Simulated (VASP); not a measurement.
# Cs2LiYCl6 (Fm-3m) in VASP: single point with r2SCAN

Aim: the single point of Cs2LiYCl6 with r2SCAN.

Program: VASP 6.6.1. These are calculated values, not measurements. Logs are shortened: lines on timing, memory, paths and dates and some standing lists are left out, and cuts for length are marked.

### Step 1. The cell of the first run

Symmetry: Fm-3m, No. 225, cubic system. The conventional cell has a = 10.564 Å, b = 10.564 Å, c = 10.564 Å, α = 90.00°, β = 90.00°, γ = 90.00°. Y (site symmetry m-3m) has 6 Cl at 2.65 Å within 3.5 Å. Cl (site symmetry 4mm) has 1 Li at 2.64 Å and 1 Y at 2.65 Å within 3.5 Å. Within 3.5 Å of Li (site symmetry m-3m) lie 6 Cl at 2.64 Å. Cs (site symmetry -43m) has 12 Cl at 3.74 Å and 4 Y at 4.57 Å and 4 Li at 4.57 Å within 4.9 Å.

### Step 2. Single point, r2SCAN

The input, POSCAR:

```
Cs2LiYCl6
1.0
    0.0000000000      5.2821810000      5.2821810000
    5.2821810000      0.0000000000      5.2821810000
    5.2821810000      5.2821810000      0.0000000000
Y Cl Li Cs
1 6 1 2
Direct
    0.0000000000      0.0000000000      0.0000000000
    0.7495400000      0.2504600000      0.2504600000
    0.2504600000      0.7495400000      0.2504600000
    0.2504600000      0.7495400000      0.7495400000
    0.7495400000      0.2504600000      0.7495400000
    0.2504600000      0.2504600000      0.7495400000
    0.7495400000      0.7495400000      0.2504600000
    0.5000000000      0.5000000000      0.5000000000
    0.2500000000      0.2500000000      0.2500000000
    0.7500000000      0.7500000000      0.7500000000
```

The input, INCAR.step1:

```
PREC     = Accurate       # precision mode
ENCUT    = 520            # plane-wave cutoff, eV
ISMEAR   = -1             # smearing method
SIGMA    = 0.1            # smearing width, eV
LREAL    = False          # projectors in reciprocal space
LASPH    = True           # aspherical terms in the spheres
NELM     = 60             # most SCF steps
NBANDS   = 48             # bands
GGA      = PE             # functional
ALGO     = Normal         # electronic algorithm
EDIFF    = 1E-4           # SCF threshold, eV
LWAVE    = True           # write WAVECAR
LCHARG   = False          # write CHGCAR
```

The input, INCAR.step2:

```
PREC     = Accurate       # precision mode
ENCUT    = 520            # plane-wave cutoff, eV
EDIFF    = 1E-6           # SCF threshold, eV
ISMEAR   = -1             # smearing method
SIGMA    = 0.1            # smearing width, eV
LREAL    = False          # projectors in reciprocal space
LASPH    = True           # aspherical terms in the spheres
NELM     = 60             # most SCF steps
ALGO     = Normal         # electronic algorithm
ISIF     = 2              # what is computed and relaxed
LWAVE    = False          # write WAVECAR
LCHARG   = False          # write CHGCAR
METAGGA  = R2SCAN         # meta-GGA
LMIXTAU  = True         
NBANDS   = 48             # bands
ISTART   = 1
```

The input, KPOINTS:

```
Automatic mesh
0
Gamma
  4 4 4
```

Potentials or basis: VASP PAW PBE potentials, release 64 (Y_sv, Cl, Li_sv, Cs_sv).

The run is started by

```console
cat potpaw_PBE.64/Y_sv/POTCAR potpaw_PBE.64/Cl/POTCAR potpaw_PBE.64/Li_sv/POTCAR potpaw_PBE.64/Cs_sv/POTCAR > POTCAR
cp INCAR.step1 INCAR
mpirun -np 1 vasp_std > vasp.out
cp INCAR.step2 INCAR
mpirun -np 1 vasp_std > vasp.out
```

OUTCAR:

```text
PREC = Accurate
   ENCUT = 520
   EDIFF = 1E-6
   ISMEAR = -1
   LREAL = False
   LASPH = True
   NELM = 60
   ISIF = 2
   METAGGA = R2SCAN
   ISTART = 1

 ion  position               nearest neighbor table
   1  0.000  0.000  0.000-   2 2.65   3 2.65   4 2.65   5 2.65   6 2.65   7 2.65
   2  0.750  0.250  0.250-   1 2.65
   3  0.250  0.750  0.250-   1 2.65
   4  0.250  0.750  0.750-   1 2.65
   5  0.750  0.250  0.750-   1 2.65
   6  0.250  0.250  0.750-   1 2.65
   7  0.750  0.750  0.250-   1 2.65
   8  0.500  0.500  0.500-
   9  0.250  0.250  0.250-
  10  0.750  0.750  0.750-

  LATTYP: Found a face centered cubic cell.
 ALAT       =    10.5643620000

  Lattice vectors:

 A1 = (   0.0000000000,   5.2821810000,   5.2821810000)
 A2 = (   5.2821810000,   0.0000000000,   5.2821810000)
 A3 = (   5.2821810000,   5.2821810000,   0.0000000000)

Analysis of symmetry for initial positions (statically):
=====================================================================
 Subroutine PRICEL returns:
 Original cell was already a primitive cell.

 Routine SETGRP: Setting up the symmetry group for a
 face centered cubic supercell.

 Subroutine GETGRP returns: Found 48 space group operations
 (whereof 48 operations were pure point group operations)
 out of a pool of 48 trial point group operations.

The static configuration has the point symmetry O_h .

Analysis of symmetry for dynamics (positions and initial velocities):
=====================================================================
 Subroutine PRICEL returns:
 Original cell was already a primitive cell.

 Routine SETGRP: Setting up the symmetry group for a
 face centered cubic supercell.

 Subroutine GETGRP returns: Found 48 space group operations
 (whereof 48 operations were pure point group operations)
 out of a pool of 48 trial point group operations.

The dynamic configuration has the point symmetry O_h .

 Subroutine INISYM returns: Found 48 space group operations
 (whereof 48 operations are pure point group operations),
 and found     1 'primitive' translations

----------------------------------------------------------------------------------------

                                     Primitive cell

  volume of cell :     294.7609

  direct lattice vectors                    reciprocal lattice vectors
     0.000000000  5.282181000  5.282181000    -0.094657870  0.094657870  0.094657870
     5.282181000  0.000000000  5.282181000     0.094657870 -0.094657870  0.094657870
     5.282181000  5.282181000  0.000000000     0.094657870  0.094657870 -0.094657870

  length of vectors
     7.470132009  7.470132009  7.470132009     0.163952239  0.163952239  0.163952239

  position of ions in fractional coordinates (direct lattice)
     0.000000000  0.000000000  0.000000000
     0.749540000  0.250460000  0.250460000
     0.250460000  0.749540000  0.250460000
     0.250460000  0.749540000  0.749540000
     0.749540000  0.250460000  0.749540000
     0.250460000  0.250460000  0.749540000
     0.749540000  0.749540000  0.250460000
     0.500000000  0.500000000  0.500000000
     0.250000000  0.250000000  0.250000000
     0.750000000  0.750000000  0.750000000

  ion indices of the primitive-cell ions
   primitive index   ion index
                 1           1
                 2           2
                 3           3
                 4           4
                 5           5
                 6           6
                 7           7
                 8           8
                 9           9
                10          10

----------------------------------------------------------------------------------------

 KPOINTS: Automatic mesh

Automatic generation of k-mesh.
 Grid dimensions read from file:
 generate k-points for:    4    4    4

 Generating k-lattice:

  Cartesian coordinates                     Fractional coordinates (reciprocal lattice)
    -0.023664467  0.023664467  0.023664467     0.250000000  0.000000000  0.000000000
     0.023664467 -0.023664467  0.023664467     0.000000000  0.250000000  0.000000000
     0.023664467  0.023664467 -0.023664467     0.000000000  0.000000000  0.250000000

  Length of vectors
     0.040988060  0.040988060  0.040988060

  Shift w.r.t. Gamma in fractional coordinates (k-lattice)
     0.000000000  0.000000000  0.000000000

 Subroutine IBZKPT returns following result:
 ===========================================

 Found      8 irreducible k-points:

 Following reciprocal coordinates:
            Coordinates               Weight
  0.000000  0.000000  0.000000      1.000000
  0.250000  0.000000  0.000000      8.000000
  0.500000  0.000000  0.000000      4.000000
  0.250000  0.250000  0.000000      6.000000
  0.500000  0.250000  0.000000     24.000000
 -0.250000  0.250000  0.000000     12.000000
  0.500000  0.500000  0.000000      3.000000
 -0.250000  0.500000  0.250000      6.000000
   k-points           NKPTS =      8   k-points in BZ     NKDIM =      8   number of bands    NBANDS=     48
   number of dos      NEDOS =    301   number of ions     NIONS =     10
   total plane-waves  NPLWV = 175616
   dimension x,y,z NGX =    56 NGY =   56 NGZ =   56
   dimension x,y,z NGXF=   112 NGYF=  112 NGZF=  112
   ions per type =               1   6   1   2
   NGX,Y,Z   is equivalent  to a cutoff of  12.46, 12.46, 12.46 a.u.
   NGXF,Y,Z  is equivalent  to a cutoff of  24.93, 24.93, 24.93 a.u.
 SYSTEM =  unknown system
   PREC   = accura    normal or accurate (medium, high low for compatibility)
   ISTART =      1    job   : 0-new  1-cont  2-samecut
   ICHARG =      0    charge: 1-file 2-atom 10-const
   ISPIN  =      1    spin polarized calculation?
   LNONCOLLINEAR =      F non collinear calculations
   LSORBIT =      F    spin-orbit coupling
   LASPH  =      T    aspherical Exc in radial PAW
   ENCUT  =  520.0 eV  38.22 Ry    6.18 a.u.  13.89 13.89 13.89*2*pi/ulx,y,z
   NELM   =     60;   NELMIN=  2; NELMDL=  0     # of ELM steps
   EDIFF  = 0.1E-05   stopping-criterion for ELM
   LREAL  =      F    real-space projection
   EDIFFG = 0.1E-04   stopping-criterion for IOM
   NSW    =      0    number of steps for IOM
   IBRION =     -1    ionic relax: 0-MD 1-quasi-New 2-CG
   NFREE  =      0    steps in history (QN), initial steepest desc. (CG)
   ISIF   =      2    stress and relaxation
   ISYM   =      2    0-nonsym 1-usesym 2-fastsym
   POTIM  = 0.5000    time-step for ionic-motion
   TEBEG  =    0.0;   TEEND  =   0.0 temperature during run
   PSTRESS=    0.0 pullay stress
   NELECT =      74.0000    total number of electrons
   NUPDOWN=      -1.0000    fix difference up-down
   EMIN   =  10.00;   EMAX   =-10.00  energy-range for DOS
   EFERMI =   0.00;   METHOD = LEGACY
   ISMEAR =    -1;   SIGMA  =   0.10  broadening in eV -4-tet -1-fermi 0-gaus
   EFERMI_NEDOS =   21; number of points for ismear=-14 and -15
   IALGO  =     38    algorithm
   IMIX   =      4    mixing-type and parameters
     AMIX     =   0.40;   BMIX     =  1.00
     AMIX_MAG =   1.60;   BMIX_MAG =  1.00
  volume/ion in A,a.u.               =      29.48       198.91
  Fermi-wavevector in a.u.,A,eV,Ry     =   1.032751  1.951616 14.511618  1.066574
  Thomas-Fermi vector in A             =   2.166964
   LORBIT       =      0    0 simple, 1 ext, 2 COOP (PROOUT), +10 PAW based schemes
   METAGGA = R2SCAN    functional components
   LHFCALC =     F    Hartree Fock is set to
   AEXX    =    0.0000 exact exchange contribution
   IVDW    =     0    specifies the selected vdW correction
   LEPSILON=     F    determine dielectric tensor
   LRPA    =     F    only Hartree local field effects (RPA)
 non-spin polarized calculation
  energy-cutoff  :      520.00
  volume of cell :      294.76
 maximum number of plane-waves:      7968
   NGX = 27   NGY = 27   NGZ = 27

 number of electron      73.9999993 magnetization

 Free energy of the ion-electron system (eV)
  ---------------------------------------------------
  ext. energy  EPLUGINS =         0.00000000
  ---------------------------------------------------
  free energy    TOTEN  =      -133.50227218 eV

  energy without entropy =     -133.50227218  energy(sigma->0) =     -133.50227218

 E-fermi :   1.5703     XC(G=0):  -8.6142

 val. band max:       -0.8337336700   @ k =   0.0000   0.0000   0.0000
 cond. band min:       4.6476881320   @ k =   0.0000   0.0000   0.0000
 fundamental gap:      5.4814218020
 Fermi energy:         1.5703179684

 k-point     1 :       0.0000    0.0000    0.0000
  band No.  band energies     occupation
      1     -46.1116      2.00000
      2     -42.8026      2.00000
      3     -22.1780      2.00000
      4     -22.1780      2.00000
      5     -22.1780      2.00000
      6     -20.1297      2.00000
[... 40 lines left out ...]
     47       7.3266      0.00000
     48       7.3266      0.00000

 k-point     2 :       0.2500    0.0000    0.0000
  band No.  band energies     occupation
      1     -46.1117      2.00000
      2     -42.8026      2.00000
      3     -22.1782      2.00000
      4     -22.1780      2.00000
      5     -22.1780      2.00000
      6     -20.1264      2.00000
[... 40 lines left out ...]
     47       7.4364      0.00000
     48       7.4364      0.00000

 k-point     3 :       0.5000    0.0000    0.0000
  band No.  band energies     occupation
      1     -46.1117      2.00000
      2     -42.8026      2.00000
      3     -22.1784      2.00000
      4     -22.1780      2.00000
      5     -22.1779      2.00000
      6     -20.1199      2.00000
[... 244 lines left out ...]
     47       8.1860      0.00000
     48       8.2164      0.00000

 k-point     8 :      -0.2500    0.5000    0.2500
  band No.  band energies     occupation
      1     -46.1117      2.00000
      2     -42.8026      2.00000
      3     -22.1782      2.00000
      4     -22.1782      2.00000
      5     -22.1781      2.00000
      6     -20.1192      2.00000
[... 40 lines left out ...]
     47       7.8557      0.00000
     48       8.1795      0.00000

------------------------ aborting loop because EDIFF is reached ----------------------------------------

  FORCE on cell =-STRESS in cart. coord.  units (eV):
  Direction    XX          YY          ZZ          XY          YZ          ZX
  --------------------------------------------------------------------------------------
  -------------------------------------------------------------------------------------
  Total       -1.1627007     -1.1627007     -1.1627007     -0.0000000     -0.0000000     -0.0000000
  in kB       -6.3198778     -6.3198778     -6.3198778     -0.0000000     -0.0000000     -0.0000000
  external PRESSURE =      -6.3198778 kB  Pullay stress =       0.0000000 kB

 VOLUME and BASIS-vectors are now :
 -----------------------------------------------------------------------------
  energy-cutoff  :      520.00
  volume of cell :      294.76
      direct lattice vectors                 reciprocal lattice vectors
     0.000000000  5.282181000  5.282181000    -0.094657870  0.094657870  0.094657870
     5.282181000  0.000000000  5.282181000     0.094657870 -0.094657870  0.094657870
     5.282181000  5.282181000  0.000000000     0.094657870  0.094657870 -0.094657870

 POSITION                                       TOTAL-FORCE (eV/Angst)
 -----------------------------------------------------------------------------------
      0.00000      0.00000      0.00000        -0.000000      0.000000     -0.000000
      2.64595      5.28218      5.28218        -0.040953      0.000000     -0.000000
      5.28218      2.64595      5.28218        -0.000000     -0.040953     -0.000000
      7.91841      5.28218      5.28218         0.040953      0.000000     -0.000000
      5.28218      7.91841      5.28218        -0.000000      0.040953     -0.000000
      5.28218      5.28218      2.64595        -0.000000      0.000000     -0.040953
      5.28218      5.28218      7.91841        -0.000000      0.000000      0.040953
      5.28218      5.28218      5.28218        -0.000000      0.000000     -0.000000
      2.64109      2.64109      2.64109         0.000000      0.000000      0.000000
      7.92327      7.92327      7.92327         0.000000     -0.000000      0.000000
 -----------------------------------------------------------------------------------
    total drift:                               -0.000000     -0.000000      0.000000

  FREE ENERGIE OF THE ION-ELECTRON SYSTEM (eV)
  ---------------------------------------------------
  free  energy   TOTEN  =      -133.5022721775 eV

  energy  without entropy=     -133.5022721774  energy(sigma->0) =     -133.50227218
```

Wall time 11 min (1 thread of Oxide Virtual Turin-like, shared host); peak memory 0.5 GiB.

What came out:

| Quantity | Value |
| --- | --- |
| Free energy | -133.5023 eV |
| Largest force | 0.041 eV/Å |
| Band gap on the k mesh | 5.48 eV, direct |

Forces on the atoms (eV/Å):
```
Y    0.000  0.000  0.000
Cl  -0.041  0.000  0.000
Cl   0.000 -0.041  0.000
Cl   0.041  0.000  0.000
Cl   0.000  0.041  0.000
Cl   0.000  0.000 -0.041
Cl   0.000  0.000  0.041
Li   0.000  0.000  0.000
Cs   0.000  0.000  0.000
Cs   0.000  0.000  0.000
```

Levels at points of the mesh, in eV from the valence-band top:
| k point | band 35 | band 36 | band 37 | band 38 | band 39 | band 40 |
| --- | --- | --- | --- | --- | --- | --- |
| (0.00, 0.00, 0.00) | 0.00 | 0.00 | 0.00 | 5.48 | 5.48 | 5.48 |
| (0.50, 0.00, 0.00) | -0.28 | -0.28 | -0.28 | 5.68 | 5.74 | 5.74 |
| (0.50, 0.50, 0.00) | -0.44 | -0.44 | -0.02 | 5.60 | 6.00 | 6.00 |

Caveat: the cutoff is under 1.25 times the usual one of these potentials, so pressure, stress and relaxed cells hold a basis-set (Pulay) error; the PAW data sets were made with another functional, which shifts forces and pressure a little; spin-orbit coupling is left out, which moves the levels of the heavy elements.
